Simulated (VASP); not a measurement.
# YCu (Pm-3m) in VASP: notebook

Runs on YCu. Level: PBE. Tasks: single point.

All numbers are computed with VASP 6.6.1; they aren't measurements. Logs are shortened: lines on timing, memory, paths and dates and some standing lists are left out, and cuts for length are marked.

### 1 Starting point

The structure is cubic, space group Pm-3m (No. 221). The conventional cell has a = 3.458 Å, b = 3.458 Å, c = 3.458 Å, α = 90.00°, β = 90.00°, γ = 90.00°. Around Y (site symmetry m-3m) lie 8 Cu at 2.99 Å. Around Cu (site symmetry m-3m) lie 8 Y at 2.99 Å.

The cell comes from a database or a generator and needn't be the stable form of this composition.

### 2 Single point, PBE

INCAR

```
PREC = Accurate
ENCUT = 520
EDIFF = 1E-6
ISMEAR = 1
SIGMA = 0.1
LREAL = False
LASPH = True
NELM = 100
ALGO = Fast
ISIF = 2
LWAVE = False
LCHARG = True
GGA = PE
LELF = True
LVHAR = True
NBANDS = 18
```

KPOINTS

```
regular mesh
0
Gamma
  6 6 6
```

POSCAR

```
YCu
1.0
    3.4581150000      0.0000000000      0.0000000000
    0.0000000000      3.4581150000      0.0000000000
    0.0000000000      0.0000000000      3.4581150000
Y Cu
1 1
Direct
    0.0000000000      0.0000000000      0.0000000000
    0.5000000000      0.5000000000      0.5000000000
```

Potentials or basis: VASP PAW PBE potentials, release 64 (Y_sv, Cu).

Command:

```
$ cat potpaw_PBE.64/Y_sv/POTCAR potpaw_PBE.64/Cu/POTCAR > POTCAR
$ mpirun -np 1 vasp_std > vasp.out
```

OUTCAR:

```text
PREC = Accurate
   ENCUT = 520
   EDIFF = 1E-6
   ISMEAR = 1
   LREAL = False
   LASPH = True
   NELM = 100
   ISIF = 2
   GGA = PE

 ion  position               nearest neighbor table
   1  0.000  0.000  0.000-   2 2.99   2 2.99   2 2.99   2 2.99   2 2.99   2 2.99   2 2.99   2 2.99

   2  0.500  0.500  0.500-   1 2.99   1 2.99   1 2.99   1 2.99   1 2.99   1 2.99   1 2.99   1 2.99

  LATTYP: Found a simple cubic cell.
 ALAT       =     3.4581150000

  Lattice vectors:

 A1 = (   3.4581150000,   0.0000000000,   0.0000000000)
 A2 = (   0.0000000000,   3.4581150000,   0.0000000000)
 A3 = (   0.0000000000,   0.0000000000,   3.4581150000)

Analysis of symmetry for initial positions (statically):
=====================================================================
 Subroutine PRICEL returns:
 Original cell was already a primitive cell.

 Routine SETGRP: Setting up the symmetry group for a
 simple cubic supercell.

 Subroutine GETGRP returns: Found 48 space group operations
 (whereof 48 operations were pure point group operations)
 out of a pool of 48 trial point group operations.

The static configuration has the point symmetry O_h .

Analysis of symmetry for dynamics (positions and initial velocities):
=====================================================================
 Subroutine PRICEL returns:
 Original cell was already a primitive cell.

 Routine SETGRP: Setting up the symmetry group for a
 simple cubic supercell.

 Subroutine GETGRP returns: Found 48 space group operations
 (whereof 48 operations were pure point group operations)
 out of a pool of 48 trial point group operations.

The dynamic configuration has the point symmetry O_h .

 Subroutine INISYM returns: Found 48 space group operations
 (whereof 48 operations are pure point group operations),
 and found     1 'primitive' translations

----------------------------------------------------------------------------------------

                                     Primitive cell

  volume of cell :      41.3541

  direct lattice vectors                    reciprocal lattice vectors
     3.458115000  0.000000000  0.000000000     0.289174883  0.000000000  0.000000000
     0.000000000  3.458115000  0.000000000     0.000000000  0.289174883  0.000000000
     0.000000000  0.000000000  3.458115000     0.000000000  0.000000000  0.289174883

  length of vectors
     3.458115000  3.458115000  3.458115000     0.289174883  0.289174883  0.289174883

  position of ions in fractional coordinates (direct lattice)
[... 74 lines left out ...]
   EDIFF  = 0.1E-05   stopping-criterion for ELM
   LREAL  =      F    real-space projection
   EDIFFG = 0.1E-04   stopping-criterion for IOM
   NSW    =      0    number of steps for IOM
   IBRION =     -1    ionic relax: 0-MD 1-quasi-New 2-CG
   NFREE  =      0    steps in history (QN), initial steepest desc. (CG)
   ISIF   =      2    stress and relaxation
   ISYM   =      2    0-nonsym 1-usesym 2-fastsym
   POTIM  = 0.5000    time-step for ionic-motion
   TEBEG  =    0.0;   TEEND  =   0.0 temperature during run
   PSTRESS=    0.0 pullay stress
   NELECT =      22.0000    total number of electrons
   NUPDOWN=      -1.0000    fix difference up-down
   EMIN   =  10.00;   EMAX   =-10.00  energy-range for DOS
   EFERMI =   0.00;   METHOD = LEGACY
   ISMEAR =     1;   SIGMA  =   0.10  broadening in eV -4-tet -1-fermi 0-gaus
   EFERMI_NEDOS =   21; number of points for ismear=-14 and -15
   IALGO  =     68    algorithm
   IMIX   =      4    mixing-type and parameters
     AMIX     =   0.40;   BMIX     =  1.00
     AMIX_MAG =   1.60;   BMIX_MAG =  1.00
  volume/ion in A,a.u.               =      20.68       139.54
  Fermi-wavevector in a.u.,A,eV,Ry     =   1.326507  2.506735 23.941104  1.759621
  Thomas-Fermi vector in A             =   2.455889
   LORBIT       =      0    0 simple, 1 ext, 2 COOP (PROOUT), +10 PAW based schemes
   GGA     = PE    functional components
   LHFCALC =     F    Hartree Fock is set to
   AEXX    =    0.0000 exact exchange contribution
   IVDW    =     0    specifies the selected vdW correction
   LEPSILON=     F    determine dielectric tensor
   LRPA    =     F    only Hartree local field effects (RPA)
 non-spin polarized calculation
 RMM-DIIS sequential band-by-band and
 Methfessel and Paxton  Order N= 1 SIGMA  =   0.10
  energy-cutoff  :      520.00
  volume of cell :       41.35
 maximum number of plane-waves:      1141
 NGX is ok and might be reduce to    28
   NGX = 13   NGY = 13   NGZ = 13

 number of electron      22.0000018 magnetization

 Free energy of the ion-electron system (eV)
  ---------------------------------------------------
  ext. energy  EPLUGINS =         0.00000000
  ---------------------------------------------------
  free energy    TOTEN  =       -10.66808138 eV

  energy without entropy =      -10.66821319  energy(sigma->0) =      -10.66812531

 E-fermi :   4.6389     XC(G=0): -10.7055

 val. band max:        4.6166417362   @ k =   0.5000   0.5000   0.1667
 cond. band min:       4.9479388490   @ k =   0.5000   0.3333   0.1667
 fundamental gap:      0.3312971128
 Fermi energy:         4.6389445139

 k-point     1 :       0.0000    0.0000    0.0000
  band No.  band energies     occupation
      1     -37.9040      2.00000
      2     -17.7049      2.00000
      3     -17.7049      2.00000
      4     -17.7049      2.00000
      5      -1.7197      2.00000
      6       1.1871      2.00000
[... 397 lines left out ...]
      5       1.6809      2.00000
      6       1.6809      2.00000
[... 10 lines left out ...]
     17      11.2365      0.00000
     18      11.2369      0.00000

------------------------ aborting loop because EDIFF is reached ----------------------------------------

  FORCE on cell =-STRESS in cart. coord.  units (eV):
  Direction    XX          YY          ZZ          XY          YZ          ZX
  --------------------------------------------------------------------------------------
  -------------------------------------------------------------------------------------
  Total        0.4685831      0.4685831      0.4685831      0.0000000      0.0000000      0.0000000
  in kB       18.1542755     18.1542755     18.1542755      0.0000000      0.0000000      0.0000000
  external PRESSURE =      18.1542755 kB  Pullay stress =       0.0000000 kB

 VOLUME and BASIS-vectors are now :
 -----------------------------------------------------------------------------
  energy-cutoff  :      520.00
  volume of cell :       41.35
      direct lattice vectors                 reciprocal lattice vectors
     3.458115000  0.000000000  0.000000000     0.289174883  0.000000000  0.000000000
     0.000000000  3.458115000  0.000000000     0.000000000  0.289174883  0.000000000
     0.000000000  0.000000000  3.458115000     0.000000000  0.000000000  0.289174883

 POSITION                                       TOTAL-FORCE (eV/Angst)
 -----------------------------------------------------------------------------------
      0.00000      0.00000      0.00000         0.000000      0.000000      0.000000
      1.72906      1.72906      1.72906         0.000000      0.000000      0.000000
 -----------------------------------------------------------------------------------
    total drift:                                0.000000      0.000000      0.000000

  FREE ENERGIE OF THE ION-ELECTRON SYSTEM (eV)
  ---------------------------------------------------
  free  energy   TOTEN  =       -10.6680813755 eV

  energy  without entropy=      -10.6682131885  energy(sigma->0) =      -10.66812531
```

OSZICAR:

```text
N       E                     dE             d eps       ncg     rms          rms(c)
DAV:   1     0.119630172120E+03    0.11963E+03   -0.10984E+04   732   0.158E+03
DAV:   2    -0.555699336019E+01   -0.12519E+03   -0.12060E+03   780   0.302E+02
DAV:   3    -0.117084220570E+02   -0.61514E+01   -0.59453E+01   970   0.666E+01
[... 12 lines left out ...]
RMM:  16    -0.106680740632E+02   -0.15773E-04   -0.12681E-04  1146   0.462E-02    0.311E-02
RMM:  17    -0.106680781828E+02   -0.41196E-05   -0.47869E-05  1057   0.388E-02    0.250E-02
RMM:  18    -0.106680792851E+02   -0.11022E-05   -0.20988E-05   963   0.243E-02    0.189E-02
RMM:  19    -0.106680805119E+02   -0.12268E-05   -0.11202E-05   739   0.170E-02    0.155E-02
RMM:  20    -0.106680813755E+02   -0.86361E-06   -0.58106E-06   690   0.145E-02
   1 F= -.10668081E+02 E0= -.10668125E+02  d E =0.131813E-03
```

stdout:

```text
POSCAR found type information on POSCAR Y Cu
 POSCAR found :  2 types and       2 ions
 scaLAPACK will be used
 LDA part: xc-table for (Slater+PW92), standard interpolation
 POSCAR, INCAR and KPOINTS ok, starting setup
 FFT: planning ... GRIDC
 FFT: planning ... GRID_SOFT
 FFT: planning ... GRID
 WAVECAR not read
 entering main loop
```

Run time: 20 s. Hardware: 1 thread of Intel Xeon Platinum 8488C (Sapphire Rapids), shared host; peak memory 0.17 GiB.

What came out:

```
Free energy            : -10.6681 eV
Pressure               : 1.8 GPa
Band gap on the k mesh : none (metal or under the smearing width)
```

### 3 Single point, PBE

INCAR

```
SYSTEM = YCu
PREC     = Accurate       ! precision mode
ENCUT    = 520            ! plane-wave cutoff, eV
EDIFF    = 1E-7           ! SCF threshold, eV
ISMEAR   = 1              ! smearing method
SIGMA    = 0.1            ! smearing width, eV
LREAL    = .FALSE.        ! projectors in reciprocal space
LASPH    = .TRUE.         ! aspherical terms in the spheres
NELM     = 100            ! most SCF steps
ALGO     = Normal         ! electronic algorithm
ISIF     = 2              ! what is computed and relaxed
LWAVE    = .FALSE.        ! write WAVECAR
LCHARG   = .TRUE.         ! write CHGCAR
GGA      = PE             ! functional
LELF     = .TRUE.         ! ELF
LVHAR    = .TRUE.       
NBANDS   = 18             ! bands
```

KPOINTS

```
regular mesh
0
G
  6 6 6
  0 0 0
```

POSCAR is that of step 2.

Potentials or basis: VASP PAW PBE potentials, release 64 (Y_sv, Cu).

Command:

```
$ cat potpaw_PBE.64/Y_sv/POTCAR potpaw_PBE.64/Cu/POTCAR > POTCAR
$ mpirun -np 1 vasp_std > vasp.out
```

OUTCAR:

```text
SYSTEM = YCu
   PREC = Accurate
   ENCUT = 520
   EDIFF = 1E-7
   ISMEAR = 1
   LREAL = .FALSE.
   LASPH = .TRUE.
   NELM = 100
   ISIF = 2
   GGA = PE

 ion  position               nearest neighbor table
   1  0.000  0.000  0.000-   2 2.99   2 2.99   2 2.99   2 2.99   2 2.99   2 2.99   2 2.99   2 2.99

   2  0.500  0.500  0.500-   1 2.99   1 2.99   1 2.99   1 2.99   1 2.99   1 2.99   1 2.99   1 2.99

  LATTYP: Found a simple cubic cell.
 ALAT       =     3.4581150000

  Lattice vectors:

 A1 = (   3.4581150000,   0.0000000000,   0.0000000000)
 A2 = (   0.0000000000,   3.4581150000,   0.0000000000)
 A3 = (   0.0000000000,   0.0000000000,   3.4581150000)

Analysis of symmetry for initial positions (statically):
=====================================================================
 Subroutine PRICEL returns:
 Original cell was already a primitive cell.

 Routine SETGRP: Setting up the symmetry group for a
 simple cubic supercell.

 Subroutine GETGRP returns: Found 48 space group operations
 (whereof 48 operations were pure point group operations)
 out of a pool of 48 trial point group operations.

The static configuration has the point symmetry O_h .

Analysis of symmetry for dynamics (positions and initial velocities):
=====================================================================
 Subroutine PRICEL returns:
 Original cell was already a primitive cell.

 Routine SETGRP: Setting up the symmetry group for a
 simple cubic supercell.

 Subroutine GETGRP returns: Found 48 space group operations
 (whereof 48 operations were pure point group operations)
 out of a pool of 48 trial point group operations.

The dynamic configuration has the point symmetry O_h .

 Subroutine INISYM returns: Found 48 space group operations
 (whereof 48 operations are pure point group operations),
 and found     1 'primitive' translations

----------------------------------------------------------------------------------------

                                     Primitive cell

  volume of cell :      41.3541

  direct lattice vectors                    reciprocal lattice vectors
     3.458115000  0.000000000  0.000000000     0.289174883  0.000000000  0.000000000
     0.000000000  3.458115000  0.000000000     0.000000000  0.289174883  0.000000000
     0.000000000  0.000000000  3.458115000     0.000000000  0.000000000  0.289174883

  length of vectors
     3.458115000  3.458115000  3.458115000     0.289174883  0.289174883  0.289174883

  position of ions in fractional coordinates (direct lattice)
     0.000000000  0.000000000  0.000000000
     0.500000000  0.500000000  0.500000000

  ion indices of the primitive-cell ions
   primitive index   ion index
                 1           1
                 2           2

----------------------------------------------------------------------------------------

 KPOINTS: regular mesh

Automatic generation of k-mesh.
 Grid dimensions read from file:
 generate k-points for:    6    6    6

 Generating k-lattice:

  Cartesian coordinates                     Fractional coordinates (reciprocal lattice)
     0.048195814  0.000000000  0.000000000     0.166666667  0.000000000  0.000000000
     0.000000000  0.048195814  0.000000000     0.000000000  0.166666667  0.000000000
     0.000000000  0.000000000  0.048195814     0.000000000  0.000000000  0.166666667

  Length of vectors
     0.048195814  0.048195814  0.048195814

  Shift w.r.t. Gamma in fractional coordinates (k-lattice)
     0.000000000  0.000000000  0.000000000

 Subroutine IBZKPT returns following result:
 ===========================================

 Found     20 irreducible k-points:

 Following reciprocal coordinates:
            Coordinates               Weight
  0.000000  0.000000  0.000000      1.000000
  0.166667  0.000000  0.000000      6.000000
  0.333333  0.000000  0.000000      6.000000
  0.500000  0.000000  0.000000      3.000000
  0.166667  0.166667  0.000000     12.000000
  0.333333  0.166667  0.000000     24.000000
[... 12 lines left out ...]
  0.500000  0.500000  0.333333      6.000000
  0.500000  0.500000  0.500000      1.000000
   k-points           NKPTS =     20   k-points in BZ     NKDIM =     20   number of bands    NBANDS=     18
   number of dos      NEDOS =    301   number of ions     NIONS =      2
   total plane-waves  NPLWV =  21952
   dimension x,y,z NGX =    28 NGY =   28 NGZ =   28
   dimension x,y,z NGXF=    56 NGYF=   56 NGZF=   56
   ions per type =               1   1
   NGX,Y,Z   is equivalent  to a cutoff of  13.46, 13.46, 13.46 a.u.
   NGXF,Y,Z  is equivalent  to a cutoff of  26.92, 26.92, 26.92 a.u.
 SYSTEM =  YCu
   PREC   = accura    normal or accurate (medium, high low for compatibility)
   ISTART =      0    job   : 0-new  1-cont  2-samecut
   ICHARG =      2    charge: 1-file 2-atom 10-const
   ISPIN  =      1    spin polarized calculation?
   LNONCOLLINEAR =      F non collinear calculations
   LSORBIT =      F    spin-orbit coupling
   LASPH  =      T    aspherical Exc in radial PAW
   ENCUT  =  520.0 eV  38.22 Ry    6.18 a.u.   6.43  6.43  6.43*2*pi/ulx,y,z
   NELM   =    100;   NELMIN=  2; NELMDL= -5     # of ELM steps
   EDIFF  = 0.1E-06   stopping-criterion for ELM
   LREAL  =      F    real-space projection
   EDIFFG = 0.1E-05   stopping-criterion for IOM
   NSW    =      0    number of steps for IOM
   IBRION =     -1    ionic relax: 0-MD 1-quasi-New 2-CG
   NFREE  =      0    steps in history (QN), initial steepest desc. (CG)
   ISIF   =      2    stress and relaxation
   ISYM   =      2    0-nonsym 1-usesym 2-fastsym
   POTIM  = 0.5000    time-step for ionic-motion
   TEBEG  =    0.0;   TEEND  =   0.0 temperature during run
   PSTRESS=    0.0 pullay stress
   NELECT =      22.0000    total number of electrons
   NUPDOWN=      -1.0000    fix difference up-down
   EMIN   =  10.00;   EMAX   =-10.00  energy-range for DOS
   EFERMI =   0.00;   METHOD = LEGACY
   ISMEAR =     1;   SIGMA  =   0.10  broadening in eV -4-tet -1-fermi 0-gaus
   EFERMI_NEDOS =   21; number of points for ismear=-14 and -15
   IALGO  =     38    algorithm
   IMIX   =      4    mixing-type and parameters
     AMIX     =   0.40;   BMIX     =  1.00
     AMIX_MAG =   1.60;   BMIX_MAG =  1.00
  volume/ion in A,a.u.               =      20.68       139.54
  Fermi-wavevector in a.u.,A,eV,Ry     =   1.326507  2.506735 23.941104  1.759621
  Thomas-Fermi vector in A             =   2.455889
   LORBIT       =      0    0 simple, 1 ext, 2 COOP (PROOUT), +10 PAW based schemes
   GGA     = PE    functional components
   LHFCALC =     F    Hartree Fock is set to
   AEXX    =    0.0000 exact exchange contribution
   IVDW    =     0    specifies the selected vdW correction
   LEPSILON=     F    determine dielectric tensor
   LRPA    =     F    only Hartree local field effects (RPA)
 non-spin polarized calculation
 Methfessel and Paxton  Order N= 1 SIGMA  =   0.10
  energy-cutoff  :      520.00
  volume of cell :       41.35
 maximum number of plane-waves:      1141
 NGX is ok and might be reduce to    28
   NGX = 13   NGY = 13   NGZ = 13

 number of electron      22.0000018 magnetization

 Free energy of the ion-electron system (eV)
  ---------------------------------------------------
  ext. energy  EPLUGINS =         0.00000000
  ---------------------------------------------------
  free energy    TOTEN  =       -10.66808251 eV

  energy without entropy =      -10.66821446  energy(sigma->0) =      -10.66812649

 E-fermi :   4.6388     XC(G=0): -10.7056

 val. band max:        4.6165282946   @ k =   0.5000   0.5000   0.1667
 cond. band min:       4.9478113090   @ k =   0.5000   0.3333   0.1667
 fundamental gap:      0.3312830144
 Fermi energy:         4.6388267472

 k-point     1 :       0.0000    0.0000    0.0000
  band No.  band energies     occupation
      1     -37.9043      2.00000
      2     -17.7051      2.00000
      3     -17.7051      2.00000
      4     -17.7051      2.00000
      5      -1.7198      2.00000
      6       1.1868      2.00000
[... 10 lines left out ...]
     17      10.8607      0.00000
     18      10.8607      0.00000
[... 379 lines left out ...]
 k-point    20 :       0.5000    0.5000    0.5000
  band No.  band energies     occupation
      1     -37.8018      2.00000
      2     -18.0312      2.00000
      3     -18.0312      2.00000
      4     -18.0312      2.00000
      5       1.6805      2.00000
      6       1.6805      2.00000
[... 10 lines left out ...]
     17      11.2364      0.00000
     18      11.2364      0.00000

------------------------ aborting loop because EDIFF is reached ----------------------------------------

  FORCE on cell =-STRESS in cart. coord.  units (eV):
  Direction    XX          YY          ZZ          XY          YZ          ZX
  --------------------------------------------------------------------------------------
  -------------------------------------------------------------------------------------
  Total        0.4705029      0.4705029      0.4705029      0.0000000      0.0000000      0.0000000
  in kB       18.2286520     18.2286520     18.2286520      0.0000000      0.0000000      0.0000000
  external PRESSURE =      18.2286520 kB  Pullay stress =       0.0000000 kB

 VOLUME and BASIS-vectors are now :
 -----------------------------------------------------------------------------
  energy-cutoff  :      520.00
  volume of cell :       41.35
      direct lattice vectors                 reciprocal lattice vectors
     3.458115000  0.000000000  0.000000000     0.289174883  0.000000000  0.000000000
     0.000000000  3.458115000  0.000000000     0.000000000  0.289174883  0.000000000
     0.000000000  0.000000000  3.458115000     0.000000000  0.000000000  0.289174883

 POSITION                                       TOTAL-FORCE (eV/Angst)
 -----------------------------------------------------------------------------------
      0.00000      0.00000      0.00000         0.000000      0.000000      0.000000
      1.72906      1.72906      1.72906         0.000000      0.000000      0.000000
 -----------------------------------------------------------------------------------
    total drift:                                0.000000      0.000000      0.000000

  FREE ENERGIE OF THE ION-ELECTRON SYSTEM (eV)
  ---------------------------------------------------
  free  energy   TOTEN  =       -10.6680825069 eV

  energy  without entropy=      -10.6682144610  energy(sigma->0) =      -10.66812649
```

It took 18 s on 1 thread of Intel Xeon Platinum 8488C (Sapphire Rapids), shared host; peak memory 0.18 GiB.

Results:

```
Free energy            : -10.6681 eV
Pressure               : 1.8 GPa
Band gap on the k mesh : none (metal or under the smearing width)
```
